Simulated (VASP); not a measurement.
**TiRe: single point with r2SCAN+D4**

Crystal: TiRe.

```
CELL_PARAMETERS angstrom
3.09766 0.00000 0.00000
0.00000 3.09766 0.00000
0.00000 0.00000 3.09766
ATOMIC_POSITIONS crystal
Ti 0.50000 0.50000 0.50000
Re 0.00000 0.00000 0.00000
```

```json
{
  "Program": "VASP 6.6.1",
  "Task": "single point",
  "Functional": "r2SCAN",
  "Dispersion": "D4",
  "Potentials or basis": "VASP PAW PBE potentials, release 64 (Ti_sv, Re)",
  "Cutoff": "520 eV",
  "k mesh": "7 × 7 × 7",
  "Occupations": "gaussian, width 0.15 eV",
  "Spin": "no spin polarisation"
}
```

The pressure is 0.6 GPa and the dispersion energy per atom is -0.153 eV.

Levels at points of the mesh, in eV from the Fermi level:
```tsv
k point	band 6	band 7	band 8	band 9	band 10	band 11	band 12	band 13
(0.00, 0.00, 0.00)	-4.33	-4.33	0.05	0.05	0.05	3.36	3.36	5.14
```

Run time: 22 s on 1 thread of Intel(R) Xeon(R) Platinum 8488C (Sapphire Rapids) (shared host), peak memory 0.14 GiB.

Caveat: the PAW data sets were made with another functional, which shifts forces and pressure a little; spin-orbit coupling is left out, which moves the levels of the heavy elements; pairwise dispersion overbinds metals, which lowers pressure and volume.
